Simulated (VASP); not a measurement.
# Sr2CdPt2 (Immm) in VASP: single point with PBEsol

Aim: the single point of Sr2CdPt2 with PBEsol.

Program: VASP 6.6.1. These are calculated values, not measurements. Logs are shortened: lines on timing, memory, paths and dates and some standing lists are left out, and cuts for length are marked.

### 1 The cell of the first run

The structure is orthorhombic, space group Immm (No. 71). The conventional cell has a = 4.524 Å, b = 5.876 Å, c = 9.078 Å, α = 90.00°, β = 90.00°, γ = 90.00°. Within 4.1 Å of Sr (site symmetry mm2) lie 6 Pt at 3.15 to 3.20 Å and 4 Cd at 3.46 to 3.54 Å and 5 Sr at 3.64 to 3.82 Å. Within 3.6 Å of Cd (site symmetry mmm) lie 4 Pt at 2.77 Å and 8 Sr at 3.46 to 3.54 Å. Within 3.5 Å of Pt (site symmetry m2m) lie 2 Pt at 2.69 to 3.18 Å and 2 Cd at 2.77 Å and 6 Sr at 3.15 to 3.20 Å.

### 2 Single point, PBEsol

Contents of INCAR:

```
SYSTEM = Sr2CdPt2
  PREC = Accurate
  ENCUT = 520
  EDIFF = 1E-6
  ISMEAR = -1
  SIGMA = 0.05
  LREAL = .False.
  LASPH = .True.
  NELM = 60
  ALGO = Normal
  ISIF = 2
  LWAVE = .False.
  LCHARG = .True.
  GGA = PS
  LELF = .True.
  LVHAR = .True.
  NBANDS = 34
```

Contents of KPOINTS:

```
Automatic mesh
0
Gamma
  9 9 9
  0 0 0
```

Contents of POSCAR:

```
Sr2CdPt2
1.0
   -2.2620080947      2.9379142626      4.5389152965
    2.2620080947     -2.9379142626      4.5389152965
    2.2620080947      2.9379142626     -4.5389152965
Sr Cd Pt
2 1 2
Direct
    0.7004658888      0.2004658888      0.5000000000
    0.2995341112      0.7995341112      0.5000000000
    0.0000000000      0.0000000000      0.0000000000
    0.7290443639      0.5000000000      0.2290443639
    0.2709556361      0.5000000000      0.7709556361
```

Potentials or basis: VASP PAW PBE potentials, release 64 (Sr_sv, Cd, Pt).

Launch:

```console
$ cat potpaw_PBE.64/Sr_sv/POTCAR potpaw_PBE.64/Cd/POTCAR potpaw_PBE.64/Pt/POTCAR > POTCAR
$ mpirun -np 1 vasp_std > vasp.out
```

OUTCAR:

```text
SYSTEM = Sr2CdPt2
   PREC = Accurate
   ENCUT = 520
   EDIFF = 1E-6
   ISMEAR = -1
   LREAL = .False.
   LASPH = .True.
   NELM = 60
   ISIF = 2
   GGA = PS

 ion  position               nearest neighbor table
   1  0.700  0.200  0.500-   4 3.15   5 3.15   4 3.20   5 3.20   4 3.20   5 3.20   3 3.46   3 3.46
                             3 3.54   3 3.54   2 3.64   2 3.82   2 3.82   2 3.82   2 3.82
   2  0.300  0.800  0.500-   5 3.15   4 3.15   4 3.20   4 3.20   5 3.20   5 3.20   3 3.46   3 3.46
                             3 3.54   3 3.54   1 3.64   1 3.82   1 3.82   1 3.82   1 3.82
   3  0.000  0.000  0.000-   5 2.77   4 2.77   5 2.77   4 2.77   1 3.46   2 3.46   1 3.46   2 3.46
                             1 3.54   1 3.54   2 3.54   2 3.54
   4  0.729  0.500  0.229-   5 2.69   3 2.77   3 2.77   1 3.15   2 3.15   5 3.18   1 3.20   1 3.20
                             2 3.20   2 3.20
   5  0.271  0.500  0.771-   4 2.69   3 2.77   3 2.77   2 3.15   1 3.15   4 3.18   2 3.20   1 3.20
                             2 3.20   1 3.20

  LATTYP: Found a body centered orthorhombic cell.
 ALAT       =     4.5240161894
 B/A-ratio  =     1.2988080235
 C/A-ratio  =     2.0065866728

  Lattice vectors:

 A1 = (  -2.2620080947,   2.9379142626,   4.5389152965)
 A2 = (   2.2620080947,  -2.9379142626,   4.5389152965)
 A3 = (   2.2620080947,   2.9379142626,  -4.5389152965)

Analysis of symmetry for initial positions (statically):
=====================================================================
 Subroutine PRICEL returns:
 Original cell was already a primitive cell.

 Routine SETGRP: Setting up the symmetry group for a
 body centered orthorhombic supercell.

 Subroutine GETGRP returns: Found  8 space group operations
 (whereof  8 operations were pure point group operations)
 out of a pool of  8 trial point group operations.

The static configuration has the point symmetry D_2h.

Analysis of symmetry for dynamics (positions and initial velocities):
=====================================================================
 Subroutine PRICEL returns:
 Original cell was already a primitive cell.

 Routine SETGRP: Setting up the symmetry group for a
 body centered orthorhombic supercell.

 Subroutine GETGRP returns: Found  8 space group operations
 (whereof  8 operations were pure point group operations)
 out of a pool of  8 trial point group operations.

The dynamic configuration has the point symmetry D_2h.

 Subroutine INISYM returns: Found  8 space group operations
 (whereof  8 operations are pure point group operations),
 and found     1 'primitive' translations

[... 101 lines left out ...]
   LREAL  =      F    real-space projection
   EDIFFG = 0.1E-04   stopping-criterion for IOM
   NSW    =      0    number of steps for IOM
   IBRION =     -1    ionic relax: 0-MD 1-quasi-New 2-CG
   NFREE  =      0    steps in history (QN), initial steepest desc. (CG)
   ISIF   =      2    stress and relaxation
   ISYM   =      2    0-nonsym 1-usesym 2-fastsym
   POTIM  = 0.5000    time-step for ionic-motion
   TEBEG  =    0.0;   TEEND  =   0.0 temperature during run
   PSTRESS=    0.0 pullay stress
   NELECT =      52.0000    total number of electrons
   NUPDOWN=      -1.0000    fix difference up-down
   EMIN   =  10.00;   EMAX   =-10.00  energy-range for DOS
   EFERMI =   0.00;   METHOD = LEGACY
   ISMEAR =    -1;   SIGMA  =   0.05  broadening in eV -4-tet -1-fermi 0-gaus
   EFERMI_NEDOS =   21; number of points for ismear=-14 and -15
   IALGO  =     38    algorithm
   IMIX   =      4    mixing-type and parameters
     AMIX     =   0.40;   BMIX     =  1.00
     AMIX_MAG =   1.60;   BMIX_MAG =  1.00
  volume/ion in A,a.u.               =      24.13       162.84
  Fermi-wavevector in a.u.,A,eV,Ry     =   1.236595  2.336826 20.805584  1.529167
  Thomas-Fermi vector in A             =   2.371197
   LORBIT       =      0    0 simple, 1 ext, 2 COOP (PROOUT), +10 PAW based schemes
   GGA     = PS    functional components
   LHFCALC =     F    Hartree Fock is set to
   AEXX    =    0.0000 exact exchange contribution
   IVDW    =     0    specifies the selected vdW correction
   LEPSILON=     F    determine dielectric tensor
   LRPA    =     F    only Hartree local field effects (RPA)
 non-spin polarized calculation
  energy-cutoff  :      520.00
  volume of cell :      120.66
 maximum number of plane-waves:      3275
 NGX is ok and might be reduce to    48
   NGX = 21   NGY = 21   NGZ = 21

 number of electron      51.9999999 magnetization

 Free energy of the ion-electron system (eV)
  ---------------------------------------------------
  ext. energy  EPLUGINS =         0.00000000
  ---------------------------------------------------
  free energy    TOTEN  =       -22.29733340 eV

  energy without entropy =      -22.27804512  energy(sigma->0) =      -22.28768926

 E-fermi :   4.7134     XC(G=0): -10.5674

 val. band max:        4.7089977223   @ k =  -0.2222   0.4444   0.0000
 cond. band min:       4.7220254834   @ k =  -0.3333   0.3333   0.2222
 fundamental gap:      0.0130277611
 Fermi energy:         4.7133627522

 k-point     1 :       0.0000    0.0000    0.0000
  band No.  band energies     occupation
      1     -30.3740      2.00000
      2     -30.3085      2.00000
      3     -12.7057      2.00000
      4     -12.5472      2.00000
      5     -12.5183      2.00000
      6     -12.3654      2.00000
[... 877 lines left out ...]
     33      10.1241      0.00000
     34      10.2837      0.00000

 [... further k-points ...]

------------------------ aborting loop because EDIFF is reached ----------------------------------------

  FORCE on cell =-STRESS in cart. coord.  units (eV):
  Direction    XX          YY          ZZ          XY          YZ          ZX
  --------------------------------------------------------------------------------------
  -------------------------------------------------------------------------------------
  Total        0.3265972      0.1818054      0.1727346      0.0000000      0.0000000      0.0000000
  in kB        4.3368832      2.4141938      2.2937425      0.0000000      0.0000000      0.0000000
  external PRESSURE =       3.0149398 kB  Pullay stress =       0.0000000 kB

 VOLUME and BASIS-vectors are now :
 -----------------------------------------------------------------------------
  energy-cutoff  :      520.00
  volume of cell :      120.66
      direct lattice vectors                 reciprocal lattice vectors
    -2.262008095  2.937914263  4.538915296     0.000000000  0.170188765  0.110158478
     2.262008095 -2.937914263  4.538915296     0.221042533  0.000000000  0.110158478
     2.262008095  2.937914263 -4.538915296     0.221042533  0.170188765  0.000000000

 POSITION                                       TOTAL-FORCE (eV/Angst)
 -----------------------------------------------------------------------------------
      0.00000      2.93791      1.81980        -0.000000      0.000000     -0.001411
      2.26201      0.00000      2.71912         0.000000     -0.000000      0.001411
      0.00000      0.00000      0.00000         0.000000      0.000000      0.000000
      0.00000      1.34583      4.53892         0.000000     -0.043187     -0.000000
      2.26201      1.59209      0.00000         0.000000      0.043187     -0.000000
 -----------------------------------------------------------------------------------
    total drift:                                0.000000      0.000000      0.000000

  FREE ENERGIE OF THE ION-ELECTRON SYSTEM (eV)
  ---------------------------------------------------
  free  energy   TOTEN  =       -22.2973333992 eV

  energy  without entropy=      -22.2780451234  energy(sigma->0) =      -22.28768926
```

Wall time 12 min (1 thread of Intel Xeon (Emerald Rapids), shared host); peak memory 0.69 GiB.

What came out:

| Property | Result |
| --- | --- |
| Free energy | -22.2973 eV |
| Pressure | 0.3 GPa |
| Largest force | 0.043 eV/Å |
| Band gap on the k mesh | zero (bands 26 and 27 overlap by 1.17 eV) |

Forces on the atoms (eV/Å):
```
Sr   0.000  0.000 -0.001
Sr   0.000  0.000  0.001
Cd   0.000  0.000  0.000
Pt   0.000 -0.043  0.000
Pt   0.000  0.043  0.000
```

Stress tensor (GPa, compression positive):
```
0.43 0.00 0.00
0.00 0.24 0.00
0.00 0.00 0.23
```

Caveat: the PAW data sets were made with another functional, which shifts forces and pressure a little; spin-orbit coupling is left out, which moves the levels of the heavy elements.
